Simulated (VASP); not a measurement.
Data:

```yaml
crystal:
  lattice:
    - [0.00000, 2.45435, 2.45435]
    - [2.45435, 0.00000, 2.45435]
    - [2.45435, 2.45435, 0.00000]
  atoms:
    - { symbol: Eu, position: [0.00000, 0.00000, 0.00000] }
    - { symbol: O, position: [0.50000, 0.50000, 0.50000] }
```

The numbers are results of AM05 GGA, VASP's PBE PAW potentials (set 64) (plane waves; VASP 6.6.1), not measurements. Numerical set-up: 520 eV cut-off, 9×9×9 Γ-centred mesh, Gaussian smearing of 0.050 eV, potentials Eu_2 O.

The 4f electrons are frozen in the core of the lanthanide potential, so 4f levels, which can set the real gap, and their magnetism are missing.

Problem. Give the energy at these volumes per atom, relative to the lowest: 13.88, 14.32, 14.77, 15.21, 15.65 Å³.

Solution. 23.6, 5.8, 0.0, 4.4, 17.4 meV/atom. A third-order Birch-Murnaghan fit gives B0 = 122 GPa and B0′ = 4.7.

Measured: a 5.127 Å at 10 K (computed value off by -4.3 %), as given by Steeneken et al., (2012), arXiv:1203.6771. The calculation is for a static lattice, while the measured a holds thermal and zero-point effects, which are part of the difference.

The compound is EuO in the rock salt structure. It was relaxed first, which changed the volume by -13 %.
